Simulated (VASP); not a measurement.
# Li3As: NMR shieldings

Aim: NMR shielding tensors and field gradients of Li3As. The cell has space group P6_3/mmc. The start is a cell from a database of measured crystal structures.

Method: LDA; plane waves and PAW (As, Li_sv), in the first sound run; inputs show where later runs differ, in VASP 6.6.1.

The database entry behind the starting cell is an old determination (1937), so it need not match the best structure at ambient conditions.

**1. The starting structure**

It takes space group P6_3/mmc (No. 194, hexagonal). The conventional cell has a = 4.387 Å, b = 4.387 Å, c = 7.810 Å, α = 90.00°, β = 90.00°, γ = 120.00°. Nearest to As lie 11 Li at 2.53 to 2.80 Å. Nearest to Li lie 3 As at 2.53 Å and 6 Li at 2.80 Å. Li has 4 Li at 2.39 to 2.80 Å and 4 As at 2.71 to 2.80 Å nearest. Farther neighbours are not listed.

As a file:

```cif
data_structure
_symmetry_space_group_name_H-M 'P6_3/mmc'
_symmetry_Int_Tables_number 194
_cell_length_a 4.3870
_cell_length_b 4.3870
_cell_length_c 7.8100
_cell_angle_alpha 90.000
_cell_angle_beta 90.000
_cell_angle_gamma 120.000
_cell_volume 130.17
loop_
_atom_site_label
_atom_site_type_symbol
_atom_site_symmetry_multiplicity
_atom_site_Wyckoff_symbol
_atom_site_fract_x
_atom_site_fract_y
_atom_site_fract_z
_atom_site_occupancy
As1 As 2 c 0.33333 0.66667 0.25000 1
Li1 Li 2 b 0.00000 0.00000 0.25000 1
Li2 Li 4 f 0.33333 0.66667 0.59700 1
```

**2. Ground state**

A ground-state run shows first whether the cell has a gap, which the next steps need; its size sets how fine their mesh has to be.

INCAR reads:

```
SYSTEM = Li3As
PREC = Accurate
ENCUT = 650
EDIFF = 1E-07
NELM = 100
ISMEAR = 0
SIGMA = 0.01
LREAL = .FALSE.
ALGO = Normal
GGA = CA
NBANDS = 22
LORBIT = 11
LWAVE = .FALSE.
LCHARG = .FALSE.
KPAR = 8
```

POSCAR reads:

```
Li3As
1.0
    4.3870000000      0.0000000000      0.0000000000
   -2.1935000000      3.7992534464      0.0000000000
    0.0000000000      0.0000000000      7.8100000000
As Li
2 6
Direct
    0.3333333333      0.6666666667      0.2500000000
    0.6666666667      0.3333333333      0.7500000000
    0.0000000000      0.0000000000      0.2500000000
    0.0000000000      0.0000000000      0.7500000000
    0.3333333333      0.6666666667      0.5970000000
    0.6666666667      0.3333333333      0.0970000000
    0.3333333333      0.6666666667      0.9030000000
    0.6666666667      0.3333333333      0.4030000000
```

KPOINTS reads:

```
Automatic mesh
0
Gamma
6 6 3
0 0 0
```

Potentials, in the order of the species: As and Li_sv (PBE family, release 64).

Run with:

```
> mpirun -np 8 vasp_std
```

The log of the run:

```text
[banner, memory and clock lines left out]
running    8 mpi-ranks, on    1 nodes
 distrk:  each k-point on    1 cores,    8 groups
 distr:  one band on    1 cores,    1 groups

 POSCAR found type information on POSCAR AsLi
 POSCAR found :  2 types and       8 ions
|                                                                             |
|           W    W    AA    RRRRR   N    N  II  N    N   GGGG   !!!           |
|           W    W   A  A   R    R  NN   N  II  NN   N  G    G  !!!           |
|           W    W  A    A  R    R  N N  N  II  N N  N  G       !!!           |
|           W WW W  AAAAAA  RRRRR   N  N N  II  N  N N  G  GGG   !            |
|           WW  WW  A    A  R   R   N   NN  II  N   NN  G    G                |
|           W    W  A    A  R    R  N    N  II  N    N   GGGG   !!!           |
|                                                                             |
|     For optimal performance we recommend to set                             |
|       NCORE = 2 up to number-of-cores-per-socket                            |
|     NCORE specifies how many cores store one orbital (NPAR=cpu/NCORE).      |
|     This setting can greatly improve the performance of VASP for DFT.       |
|     The default, NCORE=1 might be grossly inefficient on modern             |
|     multi-core architectures or massively parallel machines. Do your        |
|     Unfortunately you need to use the default for GW and RPA                |
|     calculations (for HF NCORE is supported but not extensively tested      |
|     yet).                                                                   |
|                                                                             |

|                                                                             |
|               ----> ADVICE to this user running VASP <----                  |
|                                                                             |
|     You enforced a specific xc type in the INCAR file but a different       |
|     [... a line on the potential file left out ...]
|     I HOPE YOU KNOW WHAT YOU ARE DOING!                                     |
|                                                                             |

 LDA part: xc-table for (Slater(with rela. corr.)+CA(PZ))
 , standard interpolation
 POSCAR, INCAR and KPOINTS ok, starting setup
 FFT: planning ... GRIDC
 FFT: planning ... GRID_SOFT
 FFT: planning ... GRID
 WAVECAR not read
 entering main loop
       N       E                     dE             d eps       ncg     rms          rms(c)
DAV:   1     0.165788165505E+03    0.16579E+03   -0.13784E+04   616   0.147E+03
DAV:   2    -0.262533144587E+01   -0.16841E+03   -0.15944E+03   666   0.346E+02
DAV:   3    -0.262397283190E+02   -0.23614E+02   -0.23429E+02  1060   0.759E+01
DAV:   4    -0.296387457247E+02   -0.33990E+01   -0.33714E+01   998   0.362E+01
DAV:   5    -0.299037896616E+02   -0.26504E+00   -0.26501E+00  1004   0.718E+00    0.428E+00
DAV:   6    -0.291904534857E+02    0.71334E+00   -0.10876E+00   742   0.416E+00    0.228E+00
DAV:   7    -0.290630144437E+02    0.12744E+00   -0.65566E-01   994   0.268E+00    0.756E-01
DAV:   8    -0.290578899945E+02    0.51244E-02   -0.10296E-01   786   0.152E+00    0.214E-01
DAV:   9    -0.290567192103E+02    0.11708E-02   -0.12837E-02   830   0.457E-01    0.161E-01
DAV:  10    -0.290567118828E+02    0.73274E-05   -0.24546E-03   834   0.254E-01    0.376E-02
DAV:  11    -0.290566870540E+02    0.24829E-04   -0.14965E-04   912   0.739E-02    0.141E-02
DAV:  12    -0.290566873159E+02   -0.26198E-06   -0.17396E-05   984   0.208E-02    0.237E-03
DAV:  13    -0.290566873169E+02   -0.93178E-09   -0.14672E-06   980   0.611E-03    0.159E-03
DAV:  14    -0.290566873361E+02   -0.19222E-07   -0.16005E-07   640   0.230E-03
   1 F= -.29056687E+02 E0= -.29056687E+02  d E =-.162530E-96
```

It took 14 s on 8 MPI ranks of AMD EPYC 7R43, shared host; peak memory 2 GiB; 1.7 min of CPU time.

Lines that name or quote the potential files are left out of all logs, and their timing lines are given in words.

OUTCAR, selected parts (step 2):

```text
ion  position               nearest neighbor table
   1  0.333  0.667  0.250-   3 2.53   3 2.53   3 2.53   7 2.71   5 2.71
   2  0.667  0.333  0.750-   4 2.53   4 2.53   4 2.53   8 2.71   6 2.71
   3  0.000  0.000  0.250-   1 2.53   1 2.53   1 2.53
   4  0.000  0.000  0.750-   2 2.53   2 2.53   2 2.53
   5  0.333  0.667  0.597-   7 2.39   1 2.71
   6  0.667  0.333  0.097-   8 2.39   2 2.71
   7  0.333  0.667  0.903-   5 2.39   1 2.71
   8  0.667  0.333  0.403-   6 2.39   2 2.71

  LATTYP: Found a hexagonal cell.
 ALAT       =     4.3870000000
 C/A-ratio  =     1.7802598587

 Subroutine GETGRP returns: Found 24 space group operations
 (whereof 12 operations were pure point group operations)

The static configuration has the point symmetry D_3d.
 The point group associated with its full space group is D_6h.

 Found     14 irreducible k-points:

   k-points           NKPTS =     14   k-points in BZ     NKDIM =     14   number of bands    NBANDS=     22

   dimension x,y,z NGX =    36 NGY =   36 NGZ =   70
   dimension x,y,z NGXF=    72 NGYF=   72 NGZF=  140

   ENCUT  =  650.0 eV  47.77 Ry    6.91 a.u.   9.12  9.12 16.24*2*pi/ulx,y,z

   NELECT =      28.0000    total number of electrons

 k-points in reciprocal lattice and weights: Automatic mesh
   0.00000000  0.00000000  0.00000000       0.009
   0.16666667  0.00000000  0.00000000       0.056
   0.33333333  0.00000000  0.00000000       0.056
   0.50000000 -0.00000000  0.00000000       0.028
   0.16666667  0.16666667  0.00000000       0.056
   0.33333333  0.16666667  0.00000000       0.111
   0.33333333  0.33333333  0.00000000       0.019
   0.00000000  0.00000000  0.33333333       0.019
   0.16666667  0.00000000  0.33333333       0.111
[...]
0.33333333  0.16666667  0.33333333       0.222
   0.33333333  0.33333333  0.33333333       0.037

 average (electrostatic) potential at core
       1 -50.7281       2 -50.7281       3 -61.7481       4 -61.7481       5 -62.0280
       6 -62.0280       7 -62.0280       8 -62.0280

 E-fermi :   1.9881

 k-point     1 :       0.0000    0.0000    0.0000
  band No.  band energies     occupation
    ...
     10       1.4295      2.00000
     11       1.4295      2.00000
     12       1.5286      2.00000
     13       1.8419      2.00000
     14       1.8419      2.00000
     15       3.6058      0.00000
     16       5.2729      0.00000
     17       5.3980      0.00000
     18       5.4009      0.00000
     19       5.4009      0.00000
    ...

 k-point     2 :       0.1667    0.0000    0.0000
  band No.  band energies     occupation
    ...
     10       0.4576      2.00000
     11       0.9259      2.00000
     12       0.9451      2.00000
     13       1.4670      2.00000
     14       1.5978      2.00000
     15       4.0214      0.00000
     16       5.1988      0.00000
     17       5.5753      0.00000
     18       5.9366      0.00000
     19       6.2087      0.00000
    ...

 k-point     3 :       0.3333    0.0000    0.0000
  band No.  band energies     occupation
    ...
     10      -0.5799      2.00000
     11      -0.2102      2.00000
     12       0.3446      2.00000
     13       1.1275      2.00000
     14       1.1281      2.00000
     15       4.2316      0.00000
     16       4.4538      0.00000
     17       5.4252      0.00000
     18       5.9475      0.00000
     19       6.0540      0.00000
    ...

  Total       -2.8270129     -2.8270129     -1.3459165      0.0000000     -0.0000000     -0.0000000
  in kB      -34.7953689    -34.7953689    -16.5657750      0.0000000     -0.0000000     -0.0000000
  external PRESSURE =     -28.7188376 kB  Pullay stress =       0.0000000 kB

  energy-cutoff  :      650.00
  volume of cell :      130.17
      direct lattice vectors                 reciprocal lattice vectors
     4.387000000  0.000000000  0.000000000     0.227946205  0.131604803  0.000000000
    -2.193500000  3.799253446  0.000000000     0.000000000  0.263209605  0.000000000
     0.000000000  0.000000000  7.810000000     0.000000000  0.000000000  0.128040973

 POSITION                                       TOTAL-FORCE (eV/Angst)
 -----------------------------------------------------------------------------------
     -0.00000      2.53284      1.95250        -0.000000      0.000000      0.000000
      2.19350      1.26642      5.85750         0.000000     -0.000000      0.000000
      0.00000      0.00000      1.95250        -0.000000     -0.000000      0.000000
      0.00000      0.00000      5.85750         0.000000     -0.000000      0.000000
     -0.00000      2.53284      4.66257         0.000000      0.000000     -0.459747
      2.19350      1.26642      0.75757        -0.000000      0.000000     -0.459747
     -0.00000      2.53284      7.05243         0.000000      0.000000      0.459747
      2.19350      1.26642      3.14743        -0.000000      0.000000      0.459747
 -----------------------------------------------------------------------------------
    total drift:                               -0.000000      0.000000      0.000000

  FREE ENERGIE OF THE ION-ELECTRON SYSTEM (eV)
  ---------------------------------------------------
  free  energy   TOTEN  =       -29.0566873361 eV

  energy  without entropy=      -29.0566873361  energy(sigma->0) =      -29.05668734

 total charge
# of ion       s       p       d       tot
------------------------------------------
    1        1.193   1.628   0.004   2.825
    2        1.193   1.628   0.004   2.825
    3        2.031   0.090   0.000   2.121
    4        2.031   0.090   0.000   2.121
    5        2.023   0.077   0.000   2.100
    6        2.023   0.077   0.000   2.100
    7        2.023   0.077   0.000   2.100
    8        2.023   0.077   0.000   2.100
--------------------------------------------------
tot         14.542   3.745   0.009  18.295

[... 3 further parts left out ...]
```

The gap is read on the k-mesh alone, so it is an upper bound where the band edges lie off the mesh. The PAW data sets were made with PBE, though LDA sets exist; this is a small mismatch.

This step gave:

```yaml
free_energy_toten: -29.06 eV
fermi_energy: 1.988 eV
pressure: -2.872 GPa
gap_on_the_k_mesh: 0.8115 eV
least_direct_gap_on_the_k_mesh: 1.764 eV
```

The cell has a gap of 0.811 eV on this mesh and a pressure of -2.9 GPa, which holds the misfit of the given cell and coordinates with this functional, and any error of cutoff, mesh and data sets. Spin-orbit coupling is left out, which can shift or reorder these edges. Forces of up to 0.46 eV/Å remain in these settings, with PBE data sets under LDA.

(Continued in part 2 of 5.)

[Lines on the potential files, build, host, timing and source positions are cut from VASP's logs without a mark.]

[Logs are printed without paths, hosts, clocks, repeated set-up lines and the standing remarks that a program may print on its own settings, such as how far it seeks lower states.]

[Hosts, paths, dates, database ids (printed as entryN), source tags and the programs' standing remarks are cut or masked in the printed files.]
